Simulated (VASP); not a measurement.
# HgF2 (Fm-3m) in VASP: a series of runs

Runs on HgF2. Level: PBEsol. Tasks: single point, relaxation of cell and atoms.

All numbers are computed with VASP 6.6.1; they aren't measurements. Logs are shortened: lines on timing, memory, paths and dates and some standing lists are left out, and cuts for length are marked.

### Step 1. The cell of the first run

Symmetry: Fm-3m, No. 225, cubic system. The conventional cell has a = 5.539 Å, b = 5.539 Å, c = 5.539 Å, α = 90.00°, β = 90.00°, γ = 90.00°. Hg (site symmetry m-3m) has 8 F at 2.40 Å within 3.2 Å. F (site symmetry -43m) has 4 Hg at 2.40 Å and 6 F at 2.77 Å within 3.2 Å.

### Step 2. Single point, PBEsol

INCAR

```
PREC = Accurate
ENCUT = 520
EDIFF = 1E-6
ISMEAR = -1
SIGMA = 0.01
LREAL = False
LASPH = True
NELM = 80
ALGO = Normal
ISIF = 2
LWAVE = False
LCHARG = True
GGA = PS
LELF = True
LVHAR = True
NBANDS = 20
```

KPOINTS

```
Automatic mesh
0
Gamma
  8 8 8
```

POSCAR

```
HgF2
1.0
    0.0000000000      2.7695068377      2.7695068377
    2.7695068377      0.0000000000      2.7695068377
    2.7695068377      2.7695068377      0.0000000000
Hg F
1 2
Direct
    0.0000000000      0.0000000000      0.0000000000
    0.7500000000      0.7500000000      0.7500000000
    0.2500000000      0.2500000000      0.2500000000
```

Potentials or basis: VASP PAW PBE potentials, release 64 (Hg, F).

Launch:

```sh
$ cat potpaw_PBE.64/Hg/POTCAR potpaw_PBE.64/F/POTCAR > POTCAR
$ mpirun -np 1 vasp_std > vasp.out
```

OUTCAR:

```text
PREC = Accurate
   ENCUT = 520
   EDIFF = 1E-6
   ISMEAR = -1
   LREAL = False
   LASPH = True
   NELM = 80
   ISIF = 2
   GGA = PS

 ion  position               nearest neighbor table
   1  0.000  0.000  0.000-   2 2.40   2 2.40   2 2.40   2 2.40   3 2.40   3 2.40   3 2.40   3 2.40

   2  0.750  0.750  0.750-   1 2.40   1 2.40   1 2.40   1 2.40
   3  0.250  0.250  0.250-   1 2.40   1 2.40   1 2.40   1 2.40

  LATTYP: Found a face centered cubic cell.
 ALAT       =     5.5390136754

  Lattice vectors:

 A1 = (   0.0000000000,   2.7695068377,   2.7695068377)
 A2 = (   2.7695068377,   0.0000000000,   2.7695068377)
 A3 = (   2.7695068377,   2.7695068377,   0.0000000000)

Analysis of symmetry for initial positions (statically):
=====================================================================
 Subroutine PRICEL returns:
 Original cell was already a primitive cell.

 Routine SETGRP: Setting up the symmetry group for a
 face centered cubic supercell.

 Subroutine GETGRP returns: Found 48 space group operations
 (whereof 48 operations were pure point group operations)
 out of a pool of 48 trial point group operations.

The static configuration has the point symmetry O_h .

Analysis of symmetry for dynamics (positions and initial velocities):
=====================================================================
 Subroutine PRICEL returns:
 Original cell was already a primitive cell.

 Routine SETGRP: Setting up the symmetry group for a
 face centered cubic supercell.

 Subroutine GETGRP returns: Found 48 space group operations
 (whereof 48 operations were pure point group operations)
 out of a pool of 48 trial point group operations.

The dynamic configuration has the point symmetry O_h .

 Subroutine INISYM returns: Found 48 space group operations
 (whereof 48 operations are pure point group operations),
 and found     1 'primitive' translations

----------------------------------------------------------------------------------------

                                     Primitive cell

  volume of cell :      42.4852

  direct lattice vectors                    reciprocal lattice vectors
     0.000000000  2.769506838  2.769506838    -0.180537558  0.180537558  0.180537558
     2.769506838  0.000000000  2.769506838     0.180537558 -0.180537558  0.180537558
     2.769506838  2.769506838  0.000000000     0.180537558  0.180537558 -0.180537558

  length of vectors
     3.916674131  3.916674131  3.916674131     0.312700222  0.312700222  0.312700222

  position of ions in fractional coordinates (direct lattice)
     0.000000000  0.000000000  0.000000000
     0.750000000  0.750000000  0.750000000
     0.250000000  0.250000000  0.250000000

  ion indices of the primitive-cell ions
   primitive index   ion index
                 1           1
                 2           2
                 3           3

----------------------------------------------------------------------------------------

 KPOINTS: Automatic mesh

Automatic generation of k-mesh.
 Grid dimensions read from file:
 generate k-points for:    8    8    8

 Generating k-lattice:

  Cartesian coordinates                     Fractional coordinates (reciprocal lattice)
    -0.022567195  0.022567195  0.022567195     0.125000000  0.000000000  0.000000000
     0.022567195 -0.022567195  0.022567195     0.000000000  0.125000000  0.000000000
     0.022567195  0.022567195 -0.022567195     0.000000000  0.000000000  0.125000000

  Length of vectors
     0.039087528  0.039087528  0.039087528

  Shift w.r.t. Gamma in fractional coordinates (k-lattice)
     0.000000000  0.000000000  0.000000000

 Subroutine IBZKPT returns following result:
 ===========================================

 Found     29 irreducible k-points:

 Following reciprocal coordinates:
            Coordinates               Weight
  0.000000  0.000000  0.000000      1.000000
  0.125000  0.000000  0.000000      8.000000
  0.250000  0.000000  0.000000      8.000000
  0.375000  0.000000  0.000000      8.000000
  0.500000  0.000000  0.000000      4.000000
  0.125000  0.125000  0.000000      6.000000
[... 16 lines left out ...]
  0.500000  0.250000  0.125000     48.000000
 -0.375000  0.250000  0.125000     24.000000
 [... further k-points ...]
   k-points           NKPTS =     29   k-points in BZ     NKDIM =     29   number of bands    NBANDS=     20
   number of dos      NEDOS =    301   number of ions     NIONS =      3
   total plane-waves  NPLWV =  27000
   dimension x,y,z NGX =    30 NGY =   30 NGZ =   30
   dimension x,y,z NGXF=    60 NGYF=   60 NGZF=   60
   ions per type =               1   2
   NGX,Y,Z   is equivalent  to a cutoff of  12.73, 12.73, 12.73 a.u.
   NGXF,Y,Z  is equivalent  to a cutoff of  25.47, 25.47, 25.47 a.u.
 SYSTEM =  unknown system
   PREC   = accura    normal or accurate (medium, high low for compatibility)
   ISTART =      0    job   : 0-new  1-cont  2-samecut
   ICHARG =      2    charge: 1-file 2-atom 10-const
   ISPIN  =      1    spin polarized calculation?
   LNONCOLLINEAR =      F non collinear calculations
   LSORBIT =      F    spin-orbit coupling
   LASPH  =      T    aspherical Exc in radial PAW
   ENCUT  =  520.0 eV  38.22 Ry    6.18 a.u.   7.28  7.28  7.28*2*pi/ulx,y,z
   NELM   =     80;   NELMIN=  2; NELMDL= -5     # of ELM steps
   EDIFF  = 0.1E-05   stopping-criterion for ELM
   LREAL  =      F    real-space projection
[... 7 lines left out ...]
   TEBEG  =    0.0;   TEEND  =   0.0 temperature during run
   PSTRESS=    0.0 pullay stress
   NELECT =      26.0000    total number of electrons
   NUPDOWN=      -1.0000    fix difference up-down
   EMIN   =  10.00;   EMAX   =-10.00  energy-range for DOS
   EFERMI =   0.00;   METHOD = LEGACY
   ISMEAR =    -1;   SIGMA  =   0.01  broadening in eV -4-tet -1-fermi 0-gaus
   EFERMI_NEDOS =   21; number of points for ismear=-14 and -15
   IALGO  =     38    algorithm
   IMIX   =      4    mixing-type and parameters
     AMIX     =   0.40;   BMIX     =  1.00
     AMIX_MAG =   1.60;   BMIX_MAG =  1.00
  volume/ion in A,a.u.               =      14.16        95.57
  Fermi-wavevector in a.u.,A,eV,Ry     =   1.389911  2.626550 26.284432  1.931851
  Thomas-Fermi vector in A             =   2.513896
   LORBIT       =      0    0 simple, 1 ext, 2 COOP (PROOUT), +10 PAW based schemes
   GGA     = PS    functional components
   LHFCALC =     F    Hartree Fock is set to
   AEXX    =    0.0000 exact exchange contribution
   IVDW    =     0    specifies the selected vdW correction
   LEPSILON=     F    determine dielectric tensor
   LRPA    =     F    only Hartree local field effects (RPA)
 non-spin polarized calculation
  energy-cutoff  :      520.00
  volume of cell :       42.49
 maximum number of plane-waves:      1162
 NGX is ok and might be reduce to    30
   NGX = 15   NGY = 15   NGZ = 15

 number of electron      26.0000000 magnetization

 Free energy of the ion-electron system (eV)
  ---------------------------------------------------
  ext. energy  EPLUGINS =         0.00000000
  ---------------------------------------------------
  free energy    TOTEN  =        -8.66576319 eV

  energy without entropy =       -8.66576319  energy(sigma->0) =       -8.66576319

 E-fermi :  -0.8759     XC(G=0): -10.4977

 val. band max:       -1.0682824478   @ k =   0.0000   0.0000   0.0000
 cond. band min:      -0.3040929445   @ k =   0.0000   0.0000   0.0000
 fundamental gap:      0.7641895033
 Fermi energy:        -0.8758912598

 k-point     1 :       0.0000    0.0000    0.0000
  band No.  band energies     occupation
      1     -22.0983      2.00000
      2     -21.1483      2.00000
      3      -6.2743      2.00000
      4      -6.2743      2.00000
      5      -6.2743      2.00000
      6      -4.3518      2.00000
[... 12 lines left out ...]
     19      18.5676      0.00000
     20      18.5676      0.00000

 k-point     2 :       0.1250    0.0000    0.0000
  band No.  band energies     occupation
      1     -22.0530      2.00000
      2     -21.1866      2.00000
      3      -6.2020      2.00000
      4      -6.2020      2.00000
      5      -6.0865      2.00000
      6      -4.4006      2.00000
[... 12 lines left out ...]
     19      17.9898      0.00000
     20      17.9898      0.00000

 k-point     3 :       0.2500    0.0000    0.0000
  band No.  band energies     occupation
      1     -21.9317      2.00000
      2     -21.2872      2.00000
      3      -6.0283      2.00000
      4      -6.0283      2.00000
      5      -5.5604      2.00000
      6      -4.4600      2.00000
[... 12 lines left out ...]
     19      17.1903      0.00000
     20      17.1903      0.00000

 k-point     4 :       0.3750    0.0000    0.0000
  band No.  band energies     occupation
      1     -21.7701      2.00000
      2     -21.4259      2.00000
      3      -5.8712      2.00000
      4      -5.8712      2.00000
      5      -4.7999      2.00000
      6      -4.5151      2.00000
[... 12 lines left out ...]
     19      16.7059      0.00000
     20      16.7059      0.00000

 k-point     5 :       0.5000    0.0000    0.0000
  band No.  band energies     occupation
      1     -21.6326      2.00000
      2     -21.5532      2.00000
      3      -5.8179      2.00000
      4      -5.8179      2.00000
      5      -4.7422      2.00000
      6      -4.2509      2.00000
[... 12 lines left out ...]
     19      16.5613      0.00000
     20      16.5613      0.00000
[... 353 lines left out ...]
      6      -4.3546      2.00000
[... 12 lines left out ...]
     19      17.7875      0.00000
     20      18.7797      0.00000

 k-point    22 :       0.3750    0.2500    0.1250
  band No.  band energies     occupation
      1     -21.8466      2.00000
      2     -21.3508      2.00000
      3      -5.8957      2.00000
      4      -5.8030      2.00000
      5      -5.1752      2.00000
      6      -5.1501      2.00000
[... 12 lines left out ...]
     19      17.6498      0.00000
     20      19.6952      0.00000

 k-point    23 :       0.5000    0.2500    0.1250
  band No.  band energies     occupation
      1     -21.7169      2.00000
      2     -21.4577      2.00000
      3      -5.7928      2.00000
      4      -5.6006      2.00000
      5      -5.2904      2.00000
      6      -4.5833      2.00000
[... 12 lines left out ...]
     19      17.1100      0.00000
     20      19.6017      0.00000

 k-point    24 :      -0.3750    0.2500    0.1250
  band No.  band energies     occupation
      1     -21.6023      2.00000
      2     -21.5625      2.00000
      3      -5.7524      2.00000
      4      -5.5720      2.00000
      5      -5.2542      2.00000
      6      -4.5708      2.00000
[... 12 lines left out ...]
     19      16.9401      0.00000
     20      19.5784      0.00000

 [... further k-points ...]

------------------------ aborting loop because EDIFF is reached ----------------------------------------

  FORCE on cell =-STRESS in cart. coord.  units (eV):
  Direction    XX          YY          ZZ          XY          YZ          ZX
  --------------------------------------------------------------------------------------
  -------------------------------------------------------------------------------------
  Total        0.1321786      0.1321786      0.1321786      0.0000000      0.0000000      0.0000000
  in kB        4.9846488      4.9846488      4.9846488      0.0000000      0.0000000      0.0000000
  external PRESSURE =       4.9846488 kB  Pullay stress =       0.0000000 kB

 VOLUME and BASIS-vectors are now :
 -----------------------------------------------------------------------------
  energy-cutoff  :      520.00
  volume of cell :       42.49
      direct lattice vectors                 reciprocal lattice vectors
     0.000000000  2.769506838  2.769506838    -0.180537558  0.180537558  0.180537558
     2.769506838  0.000000000  2.769506838     0.180537558 -0.180537558  0.180537558
     2.769506838  2.769506838  0.000000000     0.180537558  0.180537558 -0.180537558

 POSITION                                       TOTAL-FORCE (eV/Angst)
 -----------------------------------------------------------------------------------
      0.00000      0.00000      0.00000         0.000000     -0.000000      0.000000
      4.15426      4.15426      4.15426        -0.000000     -0.000000      0.000000
      1.38475      1.38475      1.38475         0.000000      0.000000     -0.000000
 -----------------------------------------------------------------------------------
    total drift:                                0.000000     -0.000000      0.000000

  FREE ENERGIE OF THE ION-ELECTRON SYSTEM (eV)
  ---------------------------------------------------
  free  energy   TOTEN  =        -8.6657631935 eV

  energy  without entropy=       -8.6657631935  energy(sigma->0) =       -8.66576319
```

Wall time 41 s (1 thread of Intel Xeon 8259CL, shared host); peak memory 0.18 GiB.

What came out:

* Free energy: -8.6658 eV
* Pressure: 0.5 GPa
* Band gap on the k mesh: 0.76 eV

Levels at points of the mesh, in eV from the valence-band top:
```csv
k point,band 10,band 11,band 12,band 13,band 14,band 15,band 16,band 17
"(0.00, 0.00, 0.00)",-1.51,0.00,0.00,0.00,0.76,11.66,11.66,11.66
"(0.50, 0.00, 0.00)",-2.28,-2.28,-0.10,-0.10,4.53,8.10,13.22,13.22
"(0.50, 0.50, 0.00)",-2.67,-1.09,-0.22,-0.22,5.16,8.50,11.48,12.90
```

Caveat: the PAW data sets were made with another functional, which shifts forces and pressure a little; spin-orbit coupling is left out, which moves the levels of the heavy elements.

### Step 3. Relaxation of cell and atoms, PBEsol

This run uses another cell than the first one, of 14.30 Å³/atom.

INCAR

```
SYSTEM = HgF2
PREC = Accurate
ENCUT = 600
EDIFF = 1E-6
ISMEAR = -1
SIGMA = 0.01
LREAL = .FALSE.
LASPH = .TRUE.
NELM = 60
ALGO = Normal
ISIF = 3
LWAVE = .FALSE.
LCHARG = .FALSE.
GGA = PS
IBRION = 2
NSW = 80
EDIFFG = -0.01
```

KPOINTS

```
Automatic mesh
0
G
  8 8 8
  0 0 0
```

POSCAR

```
HgF2
1.0
    0.0000000000      2.7781809000      2.7781809000
    2.7781809000      0.0000000000      2.7781809000
    2.7781809000      2.7781809000      0.0000000000
Hg F
1 2
Direct
    0.0000000000      0.0000000000      0.0000000000
    0.7500000000      0.7500000000      0.7500000000
    0.2500000000      0.2500000000      0.2500000000
```

Potentials or basis: VASP PAW PBE potentials, release 64 (Hg, F).

Launch:

```sh
$ cat potpaw_PBE.64/Hg/POTCAR potpaw_PBE.64/F/POTCAR > POTCAR
$ mpirun -np 1 vasp_std > vasp.out
```

Run time: 72 s. Hardware: 1 thread of Intel Xeon 8259CL, shared host; peak memory 0.19 GiB.

The run converged. Its results:

```yaml
Free_energy: -8.6706 eV
Relaxed_volume: 14.23 Å³/atom
Relaxed_cell: a = 3.923 Å, b = 3.923 Å, c = 3.923 Å, α = 60.00°, β = 60.00°, γ = 60.00°
Space_group_after_relaxing_to_0.1_Å: Fm-3m (No. 225)
Energy_gained_by_relaxing: 0.1 meV/atom
Ionic_steps: 3
Pressure_after_relaxing: 0.0 GPa
Band_gap_on_the_k_mesh: 0.77 eV
```

Step by step:
```csv
step,energy change (eV),largest force (eV/Å),pressure (GPa),volume (Å³)
1,0.0000,0.0000,-0.42,42.89
2,-0.0002,0.0000,0.11,42.65
3,-0.0002,0.0000,0.00,42.70
```

Final structure:
```yaml
crystal:
  lattice:
    - [0.00000, 2.77417, 2.77417]
    - [2.77417, 0.00000, 2.77417]
    - [2.77417, 2.77417, 0.00000]
  atoms:
    - { symbol: Hg, position: [0.00000, 0.00000, 0.00000] }
    - { symbol: F, position: [0.75000, 0.75000, 0.75000] }
    - { symbol: F, position: [0.25000, 0.25000, 0.25000] }
```

Levels at points of the mesh, in eV from the valence-band top:
| k point | band 11 | band 12 | band 13 | band 14 | band 15 | band 16 |
| --- | --- | --- | --- | --- | --- | --- |
| (0.00, 0.00, 0.00) | 0.00 | 0.00 | 0.00 | 0.77 | 11.66 | 11.66 |
| (0.50, 0.00, 0.00) | -2.25 | -0.10 | -0.10 | 4.52 | 8.11 | 13.19 |
| (0.50, 0.50, 0.00) | -1.06 | -0.21 | -0.21 | 5.14 | 8.49 | 11.49 |

Caveat: the PAW data sets were made with another functional, which shifts forces and pressure a little; spin-orbit coupling is left out, which moves the levels of the heavy elements.
